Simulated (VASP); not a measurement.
Crystal: LiRh.

```
CELL_PARAMETERS angstrom
2.65230 0.00000 0.00000
-1.32615 2.29696 0.00000
0.00000 0.00000 4.32660
ATOMIC_POSITIONS crystal
Rh 0.66667 0.33333 0.00000
Li 0.00000 0.00000 0.50000
```

The cell comes from a database or a generator and needn't be the stable form of this composition.

- Program: VASP 6.6.1
- Task: relaxation of cell and atoms
- Functional: BLYP
- Dispersion: D3(BJ)
- Potentials or basis: VASP PAW PBE potentials, release 64 (Rh_pv, Li_sv)
- Cutoff: 600 eV
- k mesh: 11 × 11 × 6
- Occupations: fermi-dirac, width 0.05 eV
- Spin: no spin polarisation

At the start: pressure -5.7 GPa; volume 13.18 Å³/atom.

**Question.** Where does the relaxation end?

**Answer.** Over 6 steps the energy falls by 24.9 meV/atom and the volume is 12.34 Å³/atom (-6.4 %); space group P-6m2 (No. 187, to 0.05 Å).

The path:
```
step  energy change (eV)  largest force (eV/Å)  pressure (GPa)  volume (Å³)
   1              0.0000                0.0000           -5.66        26.36
   2             -0.0429                0.0000            1.52        24.62
   3             -0.0429                0.0000            1.45        24.62
   4             -0.0495                0.0000           -0.28        24.69
   5             -0.0497                0.0000            0.01        24.68
   6             -0.0497                0.0000            0.00        24.68
```

Final structure:
```
Rh Li
1.0
     2.63799    0.00000    0.00000
    -1.31900    2.28457    0.00000
     0.00000    0.00000    4.09558
Rh Li
1 1
Direct
  0.66667 0.33333 0.00000
  0.00000 0.00000 0.50000
```

Caveat: the cutoff is under 1.25 times the usual one of these potentials, so pressure, stress and relaxed cells hold a basis-set (Pulay) error; the PAW data sets were made with another functional, which shifts forces and pressure a little; pairwise dispersion overbinds metals, which lowers pressure and volume.

The BLYP+D3(BJ) cell relaxation behind this (2 atoms in its input) needed 71 s (wall time) on one MPI rank of Intel Xeon Platinum 8488C (Sapphire Rapids). Launch command: `mpirun -np 1 vasp_std > vasp.out`. The host was shared, so the time is rough.
